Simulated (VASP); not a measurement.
# TlIn (R-3m) in VASP: a series of runs

Runs on TlIn. Level: PBEsol. Tasks: single point.

Program: VASP 6.6.1. These are calculated values, not measurements. Logs are shortened: lines on timing, memory, paths and dates and some standing lists are left out, and cuts for length are marked.

**1. The cell of the first run**

The structure is trigonal, space group R-3m (No. 166). Conventional cell: a = 3.295 Å, b = 3.295 Å, c = 16.734 Å, α = 90.00°, β = 90.00°, γ = 120.00°. Within 4.3 Å of Tl (site symmetry -3m) lie 6 Tl at 3.29 Å and 6 In at 3.38 Å. Within 4.3 Å of In (site symmetry -3m) lie 6 In at 3.29 Å and 6 Tl at 3.38 Å.

**2. Single point, PBEsol (biaxial strain in the a-b plane: -2.0 %)**

INCAR reads:

```
PREC = Accurate
ENCUT = 520
EDIFF = 1E-6
ISMEAR = 0
SIGMA = 0.1
LREAL = False
LASPH = True
NELM = 80
ALGO = Fast
ISIF = 2
LWAVE = False
LCHARG = False
GGA = PS
NBANDS = 48
```

KPOINTS reads:

```
regular mesh
0
Gamma
  12 12 2
```

POSCAR reads:

```
TlIn
1.0
    3.2947901431      0.0000000000      0.0000000000
   -1.6473950716      2.8533719641      0.0000000000
    0.0000000000      0.0000000000     16.7340739104
Tl In
3 3
Direct
    0.6666666667      0.3333333333      0.8333333333
    0.3333333333      0.6666666667      0.1666666667
    0.0000000000      0.0000000000      0.5000000000
    0.0000000000      0.0000000000      0.0000000000
    0.6666666667      0.3333333333      0.3333333333
    0.3333333333      0.6666666667      0.6666666667
```

Potentials or basis: VASP PAW PBE potentials, release 64 (Tl_d, In_d).

Started as:

```bash
> cat potpaw_PBE.64/Tl_d/POTCAR potpaw_PBE.64/In_d/POTCAR > POTCAR
> mpirun -np 1 vasp_std > vasp.out
```

OUTCAR:

```text
PREC = Accurate
   ENCUT = 520
   EDIFF = 1E-6
   ISMEAR = 0
   LREAL = False
   LASPH = True
   NELM = 80
   ISIF = 2
   GGA = PS

 ion  position               nearest neighbor table
   1  0.667  0.333  0.833-   6 3.38   6 3.38   6 3.38   4 3.38   4 3.38   4 3.38
   2  0.333  0.667  0.167-   5 3.38   5 3.38   5 3.38   4 3.38   4 3.38   4 3.38
   3  0.000  0.000  0.500-   5 3.38   6 3.38   5 3.38   6 3.38   5 3.38   6 3.38
   4  0.000  0.000  0.000-   1 3.38   2 3.38   1 3.38   2 3.38   1 3.38   2 3.38
   5  0.667  0.333  0.333-   2 3.38   2 3.38   2 3.38   3 3.38   3 3.38   3 3.38
   6  0.333  0.667  0.667-   1 3.38   1 3.38   1 3.38   3 3.38   3 3.38   3 3.38

  LATTYP: Found a hexagonal cell.
 ALAT       =     3.2947901431
 C/A-ratio  =     5.0789498522

  Lattice vectors:

 A1 = (   3.2947901431,   0.0000000000,   0.0000000000)
 A2 = (  -1.6473950716,   2.8533719641,   0.0000000000)
 A3 = (   0.0000000000,   0.0000000000,  16.7340739104)

Analysis of symmetry for initial positions (statically):
=====================================================================
 Subroutine PRICEL returns following result:

  LATTYP: Found a trigonal (rhomboedric) cell.
 ALAT       =     5.8934630079
 COS(alpha) =     0.8437268389

  Lattice vectors:

 A1 = (   1.6473950719,  -0.9511239882,  -5.5780246379)
 A2 = (  -1.6473950722,  -0.9511239877,  -5.5780246346)
 A3 = (   0.0000000003,   1.9022479759,  -5.5780246379)

   3 primitive cells build up your supercell.

 Routine SETGRP: Setting up the symmetry group for a
 hexagonal supercell.

 Subroutine GETGRP returns: Found 12 space group operations
 (whereof 12 operations were pure point group operations)
 out of a pool of 24 trial point group operations.

The static configuration has the point symmetry D_3d.

Analysis of symmetry for dynamics (positions and initial velocities):
=====================================================================
 Subroutine PRICEL returns following result:

  LATTYP: Found a trigonal (rhomboedric) cell.
 ALAT       =     5.8934630079
 COS(alpha) =     0.8437268389

  Lattice vectors:

 A1 = (   1.6473950719,  -0.9511239882,  -5.5780246379)
 A2 = (  -1.6473950722,  -0.9511239877,  -5.5780246346)
 A3 = (   0.0000000003,   1.9022479759,  -5.5780246379)

   3 primitive cells build up your supercell.

[... 107 lines left out ...]
   EDIFF  = 0.1E-05   stopping-criterion for ELM
   LREAL  =      F    real-space projection
   EDIFFG = 0.1E-04   stopping-criterion for IOM
   NSW    =      0    number of steps for IOM
   IBRION =     -1    ionic relax: 0-MD 1-quasi-New 2-CG
   NFREE  =      0    steps in history (QN), initial steepest desc. (CG)
   ISIF   =      2    stress and relaxation
   ISYM   =      2    0-nonsym 1-usesym 2-fastsym
   POTIM  = 0.5000    time-step for ionic-motion
   TEBEG  =    0.0;   TEEND  =   0.0 temperature during run
   PSTRESS=    0.0 pullay stress
   NELECT =      78.0000    total number of electrons
   NUPDOWN=      -1.0000    fix difference up-down
   EMIN   =  10.00;   EMAX   =-10.00  energy-range for DOS
   EFERMI =   0.00;   METHOD = LEGACY
   ISMEAR =     0;   SIGMA  =   0.10  broadening in eV -4-tet -1-fermi 0-gaus
   EFERMI_NEDOS =   21; number of points for ismear=-14 and -15
   IALGO  =     68    algorithm
   IMIX   =      4    mixing-type and parameters
     AMIX     =   0.40;   BMIX     =  1.00
     AMIX_MAG =   1.60;   BMIX_MAG =  1.00
  volume/ion in A,a.u.               =      26.22       176.94
  Fermi-wavevector in a.u.,A,eV,Ry     =   1.295718  2.448552 22.842612  1.678885
  Thomas-Fermi vector in A             =   2.427220
   LORBIT       =      0    0 simple, 1 ext, 2 COOP (PROOUT), +10 PAW based schemes
   GGA     = PS    functional components
   LHFCALC =     F    Hartree Fock is set to
   AEXX    =    0.0000 exact exchange contribution
   IVDW    =     0    specifies the selected vdW correction
   LEPSILON=     F    determine dielectric tensor
   LRPA    =     F    only Hartree local field effects (RPA)
 non-spin polarized calculation
 RMM-DIIS sequential band-by-band and
 Gauss-broadening in eV      SIGMA  =   0.10
  energy-cutoff  :      520.00
  volume of cell :      157.32
 maximum number of plane-waves:      4272
 NGX is ok and might be reduce to    28
   NGX = 13   NGY = 13   NGZ = 63

 number of electron      78.0000023 magnetization

 Free energy of the ion-electron system (eV)
  ---------------------------------------------------
  ext. energy  EPLUGINS =         0.00000000
  ---------------------------------------------------
  free energy    TOTEN  =       -16.71024428 eV

  energy without entropy =      -16.69427826  energy(sigma->0) =      -16.70226127

 E-fermi :   7.3568     XC(G=0): -10.6004

 val. band max:        7.3179716548   @ k =   0.3333   0.3333   0.0000
 cond. band min:       7.3617779683   @ k =   0.3333   0.0833   0.5000
 fundamental gap:      0.0438063135
 Fermi energy:         7.3567868830

 k-point     1 :       0.0000    0.0000    0.0000
  band No.  band energies     occupation
      1      -7.2780      2.00000
      2      -7.2692      2.00000
      3      -7.2692      2.00000
      4      -7.1772      2.00000
      5      -7.1772      2.00000
      6      -7.1757      2.00000
[... 1213 lines left out ...]
     47      12.6544      0.00000
     48      12.6870      0.00000

 [... further k-points ...]

------------------------ aborting loop because EDIFF is reached ----------------------------------------

  FORCE on cell =-STRESS in cart. coord.  units (eV):
  Direction    XX          YY          ZZ          XY          YZ          ZX
  --------------------------------------------------------------------------------------
  -------------------------------------------------------------------------------------
  Total        1.9419981      1.9419981      0.0675000     -0.0000000      0.0000000     -0.0000000
  in kB       19.7775072     19.7775072      0.6874265     -0.0000000      0.0000000     -0.0000000
  external PRESSURE =      13.4141470 kB  Pullay stress =       0.0000000 kB

 VOLUME and BASIS-vectors are now :
 -----------------------------------------------------------------------------
  energy-cutoff  :      520.00
  volume of cell :      157.32
      direct lattice vectors                 reciprocal lattice vectors
     3.294790143  0.000000000  0.000000000     0.303509467  0.175231272  0.000000000
    -1.647395072  2.853371964  0.000000000     0.000000000  0.350462545  0.000000000
     0.000000000  0.000000000 16.734073910     0.000000000  0.000000000  0.059758311

 POSITION                                       TOTAL-FORCE (eV/Angst)
 -----------------------------------------------------------------------------------
      1.64740      0.95112     13.94506         0.000000      0.000000     -0.000000
     -0.00000      1.90225      2.78901         0.000000      0.000000      0.000000
      0.00000      0.00000      8.36704        -0.000000      0.000000      0.000000
      0.00000      0.00000      0.00000        -0.000000      0.000000      0.000000
      1.64740      0.95112      5.57802        -0.000000     -0.000000      0.000000
     -0.00000      1.90225     11.15605        -0.000000      0.000000      0.000000
 -----------------------------------------------------------------------------------
    total drift:                               -0.000000      0.000000      0.000000

  FREE ENERGIE OF THE ION-ELECTRON SYSTEM (eV)
  ---------------------------------------------------
  free  energy   TOTEN  =       -16.7102442813 eV

  energy  without entropy=      -16.6942782631  energy(sigma->0) =      -16.70226127
```

OSZICAR:

```text
N       E                     dE             d eps       ncg     rms          rms(c)
DAV:   1     0.812639838035E+03    0.81264E+03   -0.37248E+04  3672   0.199E+03
DAV:   2     0.758872769747E+02   -0.73675E+03   -0.70842E+03  3672   0.525E+02
DAV:   3    -0.132289914772E+02   -0.89116E+02   -0.86826E+02  4080   0.194E+02
DAV:   4    -0.167936004095E+02   -0.35646E+01   -0.35413E+01  4232   0.386E+01
DAV:   5    -0.169784714815E+02   -0.18487E+00   -0.18479E+00  5640   0.778E+00    0.654E+00
RMM:   6    -0.167515843616E+02    0.22689E+00   -0.46038E-01  3905   0.479E+00    0.405E+00
RMM:   7    -0.167141541487E+02    0.37430E-01   -0.26825E-01  3964   0.324E+00    0.114E+00
RMM:   8    -0.167095111619E+02    0.46430E-02   -0.39072E-02  4146   0.173E+00    0.204E-01
RMM:   9    -0.167100558863E+02   -0.54472E-03   -0.68934E-03  4933   0.545E-01    0.169E-01
RMM:  10    -0.167102071892E+02   -0.15130E-03   -0.17581E-03  4927   0.323E-01    0.128E-01
RMM:  11    -0.167102497548E+02   -0.42566E-04   -0.13653E-03  4328   0.205E-01    0.184E-01
RMM:  12    -0.167102325245E+02    0.17230E-04   -0.47559E-04  4751   0.128E-01    0.426E-02
RMM:  13    -0.167102422226E+02   -0.96981E-05   -0.10817E-04  5595   0.604E-02    0.451E-02
RMM:  14    -0.167102440010E+02   -0.17784E-05   -0.30805E-05  5131   0.254E-02    0.458E-02
RMM:  15    -0.167102442813E+02   -0.28033E-06   -0.55293E-06  3204   0.156E-02
   1 F= -.16710244E+02 E0= -.16702261E+02  d E =-.159660E-01
```

stdout:

```text
POSCAR found type information on POSCAR TlIn
 POSCAR found :  2 types and       6 ions
 scaLAPACK will be used
 -----------------------------------------------------------------------------
|                                                                             |
|                                                                             |
|     You enforced a specific xc type in the INCAR file but a different       |
|     I HOPE YOU KNOW WHAT YOU ARE DOING!                                     |
|                                                                             |
 -----------------------------------------------------------------------------

 LDA part: xc-table for (Slater+PW92), standard interpolation
 POSCAR, INCAR and KPOINTS ok, starting setup
 FFT: planning ... GRIDC
 FFT: planning ... GRID_SOFT
 FFT: planning ... GRID
 WAVECAR not read
 entering main loop
```

It took 6.7 min on 1 thread of Intel Xeon Platinum 8259CL at 2.50GHz (Skylake/Cascade Lake), shared host; peak memory 0.44 GiB.

Results:

* Free energy: -16.7102 eV
* Pressure: 1.3 GPa
* Band gap on the k mesh: zero (bands 39 and 40 overlap by 4.92 eV)

Stress tensor (GPa, compression positive):
```
1.98 0.00 0.00
0.00 1.98 0.00
0.00 0.00 0.07
```

Caveat: the cell differs from its parent crystal (biaxial strain in the a-b plane: -2.0 %); the PAW data sets were made with another functional, which shifts forces and pressure a little; spin-orbit coupling is left out, which moves the levels of the heavy elements.

(Continued in part 2 of 2.)

The gap in the log of VASP goes by the Fermi energy; the results here count the filled bands.